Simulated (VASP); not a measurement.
# Li3Au (Fm-3m) in VASP: notebook, part 3 of 3

VASP 6.6.1. The steps go on from the part before.

### Step 5. Electric field gradients, PBEsol (volume scaled by 0.99)

Contents of INCAR:

```
SYSTEM = Li3Au
PREC     = Accurate       ! precision mode
ENCUT    = 520            ! plane-wave cutoff, eV
EDIFF    = 1E-8           ! SCF threshold, eV
ISMEAR   = -1             ! smearing method
SIGMA    = 0.03           ! smearing width, eV
LREAL    = .FALSE.        ! projectors in reciprocal space
LASPH    = .TRUE.         ! aspherical terms in the spheres
NELM     = 80             ! most SCF steps
ALGO     = Normal         ! electronic algorithm
ISIF     = 2              ! what is computed and relaxed
LWAVE    = .FALSE.        ! write WAVECAR
LCHARG   = .FALSE.        ! write CHGCAR
GGA      = PS             ! functional
LEFG     = .TRUE.       
NBANDS   = 18             ! bands
```

Contents of KPOINTS:

```
regular mesh
0
G
  10 10 10
  0 0 0
```

Contents of POSCAR:

```
Li3Au
1.0
    0.0000000000      3.1404614597      3.1404614597
    3.1404614597      0.0000000000      3.1404614597
    3.1404614597      3.1404614597      0.0000000000
Li Au
3 1
Direct
    0.2500000000      0.2500000000      0.2500000000
    0.7500000000      0.7500000000      0.7500000000
    0.5000000000      0.5000000000      0.5000000000
    0.0000000000      0.0000000000      0.0000000000
```

Potentials or basis: VASP PAW PBE potentials, release 64 (Li_sv, Au).

Command:

```
cat potpaw_PBE.64/Li_sv/POTCAR potpaw_PBE.64/Au/POTCAR > POTCAR
mpirun -np 1 vasp_std > vasp.out
```

OUTCAR:

```text
SYSTEM = Li3Au
   PREC = Accurate
   ENCUT = 520
   EDIFF = 1E-8
   ISMEAR = -1
   LREAL = .FALSE.
   LASPH = .TRUE.
   NELM = 80
   ISIF = 2
   GGA = PS

 ion  position               nearest neighbor table
   1  0.250  0.250  0.250-   4 2.72   4 2.72   4 2.72   4 2.72
   2  0.750  0.750  0.750-   4 2.72   4 2.72   4 2.72   4 2.72
   3  0.500  0.500  0.500-
   4  0.000  0.000  0.000-   1 2.72   2 2.72   2 2.72   2 2.72   2 2.72   1 2.72   1 2.72   1 2.72

  LATTYP: Found a face centered cubic cell.
 ALAT       =     6.2809229194

  Lattice vectors:

 A1 = (   0.0000000000,   3.1404614597,   3.1404614597)
 A2 = (   3.1404614597,   0.0000000000,   3.1404614597)
 A3 = (   3.1404614597,   3.1404614597,   0.0000000000)

Analysis of symmetry for initial positions (statically):
=====================================================================
[... 709 lines left out ...]
 -----------------------------------------------------------------------------------
      1.57023      1.57023      1.57023        -0.000000     -0.000000     -0.000000
      4.71069      4.71069      4.71069         0.000000      0.000000      0.000000
      3.14046      3.14046      3.14046         0.000000      0.000000      0.000000
      0.00000      0.00000      0.00000         0.000000      0.000000      0.000000
 -----------------------------------------------------------------------------------
    total drift:                               -0.000000      0.000000      0.000000

  FREE ENERGIE OF THE ION-ELECTRON SYSTEM (eV)
  ---------------------------------------------------
  free  energy   TOTEN  =       -11.2981108288 eV

  energy  without entropy=      -11.2952054158  energy(sigma->0) =      -11.29665812

 Electric field gradients (V/A^2)
---------------------------------------------------------------------
 ion       V_xx      V_yy      V_zz      V_xy      V_xz      V_yz
---------------------------------------------------------------------
   1       0.000     0.000    -0.000    -0.004    -0.004    -0.004
   2       0.000     0.000     0.000    -0.004    -0.004    -0.004
   3      -0.000    -0.000     0.000    -0.004    -0.004    -0.004
   4       0.000    -0.000    -0.000    -0.000    -0.000    -0.000
---------------------------------------------------------------------

 Electric field gradients after diagonalization (V/A^2)
 (convention: |V_zz| > |V_xx| > |V_yy|)
----------------------------------------------------------------------
 ion       V_xx      V_yy      V_zz     asymmetry (V_yy - V_xx)/ V_zz
----------------------------------------------------------------------
   1       0.004     0.004    -0.008       0.000
   2       0.004     0.004    -0.008       0.000
   3       0.004     0.004    -0.008       0.000
   4       0.000     0.000    -0.001       0.000
----------------------------------------------------------------------

           NMR quadrupolar parameters

 Cq : quadrupolar parameter    Cq=e*Q*V_zz/h
 eta: asymmetry parameters     (V_yy - V_xx)/ V_zz
 Q  : nuclear electric quadrupole moment in mb (millibarn)
----------------------------------------------------------------------
 ion       Cq(MHz)       eta       Q (mb)
----------------------------------------------------------------------
   1      -0.000       0.000       1.000
   2      -0.000       0.000       1.000
   3      -0.000       0.000       1.000
   4      -0.000       0.000       1.000
----------------------------------------------------------------------
```

OSZICAR:

```text
N       E                     dE             d eps       ncg     rms          rms(c)
DAV:   1     0.104398644661E+03    0.10440E+03   -0.89203E+03  1700   0.114E+03
DAV:   2    -0.565985005330E-01   -0.10446E+03   -0.98473E+02  1916   0.261E+02
DAV:   3    -0.120805417430E+02   -0.12024E+02   -0.11888E+02  3176   0.522E+01
DAV:   4    -0.123444110938E+02   -0.26387E+00   -0.26345E+00  2156   0.117E+01
DAV:   5    -0.123515896308E+02   -0.71785E-02   -0.71776E-02  2534   0.152E+00    0.647E+00
DAV:   6    -0.113686109249E+02    0.98298E+00   -0.40988E+00  1772   0.145E+01    0.218E+00
DAV:   7    -0.113121655213E+02    0.56445E-01   -0.20617E-01  1784   0.334E+00    0.578E-01
DAV:   8    -0.113001048631E+02    0.12061E-01   -0.10173E-02  2182   0.663E-01    0.257E-01
DAV:   9    -0.112980915481E+02    0.20133E-02   -0.61429E-03  2638   0.478E-01    0.868E-02
DAV:  10    -0.112981200290E+02   -0.28481E-04   -0.26853E-04  2100   0.121E-01    0.228E-02
DAV:  11    -0.112981110298E+02    0.89992E-05   -0.38578E-05  2060   0.517E-02    0.470E-03
DAV:  12    -0.112981110919E+02   -0.62041E-07   -0.10866E-06  2452   0.789E-03    0.207E-03
DAV:  13    -0.112981107771E+02    0.31476E-06   -0.65356E-08  2142   0.190E-03    0.368E-04
DAV:  14    -0.112981108139E+02   -0.36850E-07   -0.29755E-09  1354   0.443E-04    0.122E-04
DAV:  15    -0.112981108324E+02   -0.18402E-07   -0.56290E-10   996   0.183E-04    0.362E-05
DAV:  16    -0.112981108288E+02    0.35602E-08   -0.15845E-10   978   0.845E-05
   1 F= -.11298111E+02 E0= -.11296658E+02  d E =-.290541E-02
```

Wall time 63 s (1 thread of Intel Xeon Platinum 8259CL at 2.50GHz (Skylake/Cascade Lake), shared host); peak memory 0.23 GiB.

Results:

```yaml
Free_energy: -11.2981 eV
Band_gap_on_the_k_mesh: zero (band 10 reaches 7.59 eV, above the bottom of band 11 at 2.92 eV)
```

Levels at points of the mesh, in eV from the Fermi level:
| k point | band 8 | band 9 | band 10 | band 11 | band 12 | band 13 |
| --- | --- | --- | --- | --- | --- | --- |
| (0.00, 0.00, 0.00) | -4.10 | -4.10 | 4.02 | 4.02 | 4.02 | 5.88 |
| (0.50, 0.00, 0.00) | -3.99 | -3.58 | -2.07 | 3.02 | 3.02 | 4.53 |
| (0.50, 0.50, 0.00) | -3.95 | -3.13 | -1.34 | 0.07 | 0.07 | 3.90 |

Caveat: the cutoff is under 1.25 times the usual one of these potentials, so pressure, stress and relaxed cells hold a basis-set (Pulay) error; without QUAD_EFG the Cq values of the log hold for a quadrupole moment of 1 mb, not for the nuclei; the PAW data sets were made with another functional, which shifts forces and pressure a little; spin-orbit coupling is left out, which moves the levels of the heavy elements.

### Step 6. Electric field gradients, PBEsol (volume scaled by 1.02)

Contents of INCAR:

```
SYSTEM = Li3Au
ALGO     = Normal         ! electronic algorithm
EDIFF    = 1E-8           ! SCF threshold, eV
ENCUT    = 520            ! plane-wave cutoff, eV
GGA      = PS             ! functional
ISIF     = 2              ! what is computed and relaxed
ISMEAR   = -1             ! smearing method
LASPH    = .True.         ! aspherical terms in the spheres
LCHARG   = .False.        ! write CHGCAR
LEFG     = .True.       
LREAL    = .False.        ! projectors in reciprocal space
LWAVE    = .False.        ! write WAVECAR
NBANDS   = 18             ! bands
NELM     = 80             ! most SCF steps
PREC     = Accurate       ! precision mode
SIGMA    = 0.03           ! smearing width, eV
```

Contents of KPOINTS:

```
k-points
0
Gamma
  10 10 10
  0 0 0
```

Contents of POSCAR:

```
Li3Au
1.0
    0.0000000000      3.1718681578      3.1718681578
    3.1718681578      0.0000000000      3.1718681578
    3.1718681578      3.1718681578      0.0000000000
Li Au
3 1
Direct
    0.2500000000      0.2500000000      0.2500000000
    0.7500000000      0.7500000000      0.7500000000
    0.5000000000      0.5000000000      0.5000000000
    0.0000000000      0.0000000000      0.0000000000
```

Potentials or basis: VASP PAW PBE potentials, release 64 (Li_sv, Au).

Command:

```
cat potpaw_PBE.64/Li_sv/POTCAR potpaw_PBE.64/Au/POTCAR > POTCAR
mpirun -np 1 vasp_std > vasp.out
```

OUTCAR:

```text
SYSTEM = Li3Au
   EDIFF = 1E-8
   ENCUT = 520
   GGA = PS
   ISIF = 2
   ISMEAR = -1
   LASPH = .True.
   LREAL = .False.
   NELM = 80
   PREC = Accurate

 ion  position               nearest neighbor table
   1  0.250  0.250  0.250-   4 2.75   4 2.75   4 2.75   4 2.75
   2  0.750  0.750  0.750-   4 2.75   4 2.75   4 2.75   4 2.75
   3  0.500  0.500  0.500-
   4  0.000  0.000  0.000-   2 2.75   2 2.75   2 2.75   1 2.75   1 2.75   1 2.75   2 2.75   1 2.75

  LATTYP: Found a face centered cubic cell.
 ALAT       =     6.3437363156

  Lattice vectors:

 A1 = (   0.0000000000,   3.1718681578,   3.1718681578)
 A2 = (   3.1718681578,   0.0000000000,   3.1718681578)
 A3 = (   3.1718681578,   3.1718681578,   0.0000000000)

Analysis of symmetry for initial positions (statically):
=====================================================================
 Subroutine PRICEL returns:
 Original cell was already a primitive cell.

 Routine SETGRP: Setting up the symmetry group for a
 face centered cubic supercell.

 Subroutine GETGRP returns: Found 48 space group operations
 (whereof 48 operations were pure point group operations)
 out of a pool of 48 trial point group operations.

The static configuration has the point symmetry O_h .

Analysis of symmetry for dynamics (positions and initial velocities):
=====================================================================
 Subroutine PRICEL returns:
 Original cell was already a primitive cell.

 Routine SETGRP: Setting up the symmetry group for a
 face centered cubic supercell.

 Subroutine GETGRP returns: Found 48 space group operations
 (whereof 48 operations were pure point group operations)
 out of a pool of 48 trial point group operations.

The dynamic configuration has the point symmetry O_h .

 Subroutine INISYM returns: Found 48 space group operations
 (whereof 48 operations are pure point group operations),
 and found     1 'primitive' translations

----------------------------------------------------------------------------------------

                                     Primitive cell

  volume of cell :      63.8227

  direct lattice vectors                    reciprocal lattice vectors
     0.000000000  3.171868158  3.171868158    -0.157635808  0.157635808  0.157635808
     3.171868158  0.000000000  3.171868158     0.157635808 -0.157635808  0.157635808
     3.171868158  3.171868158  0.000000000     0.157635808  0.157635808 -0.157635808

  length of vectors
     4.485698967  4.485698967  4.485698967     0.273033229  0.273033229  0.273033229

  position of ions in fractional coordinates (direct lattice)
     0.250000000  0.250000000  0.250000000
     0.750000000  0.750000000  0.750000000
     0.500000000  0.500000000  0.500000000
     0.000000000  0.000000000  0.000000000

  ion indices of the primitive-cell ions
   primitive index   ion index
                 1           1
                 2           2
                 3           3
                 4           4

----------------------------------------------------------------------------------------
[... 82 lines left out ...]
   NUPDOWN=      -1.0000    fix difference up-down
   EMIN   =  10.00;   EMAX   =-10.00  energy-range for DOS
   EFERMI =   0.00;   METHOD = LEGACY
   ISMEAR =    -1;   SIGMA  =   0.03  broadening in eV -4-tet -1-fermi 0-gaus
   EFERMI_NEDOS =   21; number of points for ismear=-14 and -15
   IALGO  =     38    algorithm
   IMIX   =      4    mixing-type and parameters
     AMIX     =   0.40;   BMIX     =  1.00
     AMIX_MAG =   1.60;   BMIX_MAG =  1.00
  volume/ion in A,a.u.               =      15.96       107.67
  Fermi-wavevector in a.u.,A,eV,Ry     =   1.111970  2.101318 16.823292  1.236477
  Thomas-Fermi vector in A             =   2.248539
   LORBIT       =      0    0 simple, 1 ext, 2 COOP (PROOUT), +10 PAW based schemes
   GGA     = PS    functional components
   LHFCALC =     F    Hartree Fock is set to
   AEXX    =    0.0000 exact exchange contribution
   IVDW    =     0    specifies the selected vdW correction
   LEPSILON=     F    determine dielectric tensor
   LRPA    =     F    only Hartree local field effects (RPA)
 non-spin polarized calculation
  energy-cutoff  :      520.00
  volume of cell :       63.82
 maximum number of plane-waves:      1759
 NGX is ok and might be reduce to    36
   NGX = 17   NGY = 17   NGZ = 17

 number of electron      19.9999988 magnetization

 Free energy of the ion-electron system (eV)
  ---------------------------------------------------
  ext. energy  EPLUGINS =         0.00000000
  ---------------------------------------------------
  free energy    TOTEN  =       -11.28115548 eV

  energy without entropy =      -11.27834066  energy(sigma->0) =      -11.27974807

 E-fermi :   3.3916     XC(G=0):  -9.1063

 val. band max:        3.3910295583   @ k =   0.5000   0.4000   0.0000
 cond. band min:       3.4360574610   @ k =  -0.3000   0.5000   0.2000
 fundamental gap:      0.0450279027
 Fermi energy:         3.3915827963

 k-point     1 :       0.0000    0.0000    0.0000
  band No.  band energies     occupation
      1     -42.3994      2.00000
      2     -41.8126      2.00000
      3     -41.8003      2.00000
      4      -2.5003      2.00000
      5      -1.0076      2.00000
      6      -1.0076      2.00000
[... 481 lines left out ...]
      5      -0.9884      2.00000
      6      -0.7612      2.00000
[... 10 lines left out ...]
     17      14.0902      0.00000
     18      15.0844      0.00000

 [... further k-points ...]
[... 5 lines left out ...]
  --------------------------------------------------------------------------------------
  -------------------------------------------------------------------------------------
  Total       -0.8288507     -0.8288507     -0.8288507      0.0000000     -0.0000000      0.0000000
  in kB      -20.8070972    -20.8070972    -20.8070972      0.0000000     -0.0000000      0.0000000
  external PRESSURE =     -20.8070972 kB  Pullay stress =       0.0000000 kB

 VOLUME and BASIS-vectors are now :
 -----------------------------------------------------------------------------
  energy-cutoff  :      520.00
  volume of cell :       63.82
      direct lattice vectors                 reciprocal lattice vectors
     0.000000000  3.171868158  3.171868158    -0.157635808  0.157635808  0.157635808
     3.171868158  0.000000000  3.171868158     0.157635808 -0.157635808  0.157635808
     3.171868158  3.171868158  0.000000000     0.157635808  0.157635808 -0.157635808

 POSITION                                       TOTAL-FORCE (eV/Angst)
 -----------------------------------------------------------------------------------
      1.58593      1.58593      1.58593         0.000000     -0.000000      0.000000
      4.75780      4.75780      4.75780        -0.000000      0.000000     -0.000000
      3.17187      3.17187      3.17187        -0.000000      0.000000      0.000000
      0.00000      0.00000      0.00000         0.000000      0.000000      0.000000
 -----------------------------------------------------------------------------------
    total drift:                               -0.000000      0.000000      0.000000

  FREE ENERGIE OF THE ION-ELECTRON SYSTEM (eV)
  ---------------------------------------------------
  free  energy   TOTEN  =       -11.2811554781 eV

  energy  without entropy=      -11.2783406650  energy(sigma->0) =      -11.27974807

 Electric field gradients (V/A^2)
---------------------------------------------------------------------
 ion       V_xx      V_yy      V_zz      V_xy      V_xz      V_yz
---------------------------------------------------------------------
   1       0.000     0.000    -0.000    -0.004    -0.004    -0.004
   2       0.000     0.000    -0.000    -0.004    -0.004    -0.004
   3       0.000    -0.000     0.000    -0.004    -0.004    -0.004
   4      -0.000     0.000    -0.000    -0.000    -0.000    -0.000
---------------------------------------------------------------------

 Electric field gradients after diagonalization (V/A^2)
 (convention: |V_zz| > |V_xx| > |V_yy|)
----------------------------------------------------------------------
 ion       V_xx      V_yy      V_zz     asymmetry (V_yy - V_xx)/ V_zz
----------------------------------------------------------------------
   1       0.004     0.004    -0.007       0.000
   2       0.004     0.004    -0.007       0.000
   3       0.004     0.004    -0.007       0.000
   4       0.000     0.000    -0.001       0.000
----------------------------------------------------------------------

           NMR quadrupolar parameters

 Cq : quadrupolar parameter    Cq=e*Q*V_zz/h
 eta: asymmetry parameters     (V_yy - V_xx)/ V_zz
 Q  : nuclear electric quadrupole moment in mb (millibarn)
----------------------------------------------------------------------
 ion       Cq(MHz)       eta       Q (mb)
----------------------------------------------------------------------
   1      -0.000       0.000       1.000
   2      -0.000       0.000       1.000
   3      -0.000       0.000       1.000
   4      -0.000       0.000       1.000
----------------------------------------------------------------------
```

Wall time 54 s (1 thread of Intel Xeon Platinum 8259CL at 2.50GHz (Skylake/Cascade Lake), shared host); peak memory 0.22 GiB.

Results:

```yaml
Free_energy: -11.2812 eV
Band_gap_on_the_k_mesh: zero (band 10 reaches 7.34 eV, above the bottom of band 11 at 2.74 eV)
```

Caveat: the cutoff is under 1.25 times the usual one of these potentials, so pressure, stress and relaxed cells hold a basis-set (Pulay) error; without QUAD_EFG the Cq values of the log hold for a quadrupole moment of 1 mb, not for the nuclei; the PAW data sets were made with another functional, which shifts forces and pressure a little; spin-orbit coupling is left out, which moves the levels of the heavy elements.

### Step 7. The runs side by side

| cell | gap on the mesh (eV) |
| --- | --- |
| a = 4.456 Å, angles 60.0°, 4 atoms | none |
| a = 4.396 Å, angles 60.0°, 4 atoms | none |
| a = 4.441 Å, angles 60.0°, 4 atoms | none |
| a = 4.486 Å, angles 60.0°, 4 atoms | none |

Alike in all rows: task electric field gradients; level PBEsol; potentials or basis VASP PAW PBE potentials, release 64 (Li_sv, Au); no spin polarisation; k mesh 10 × 10 × 10; cutoff (eV) 520; smearing fermi-dirac 0.03 eV.

Caveats: the cutoff is under 1.25 times the usual one of these potentials, so pressure, stress and relaxed cells hold a basis-set (Pulay) error; the PAW data sets were made with another functional, which shifts forces and pressure a little; spin-orbit coupling is left out, which moves the levels of the heavy elements.

Total energies depend on the potentials used, so only differences within one code and one set of settings carry meaning.
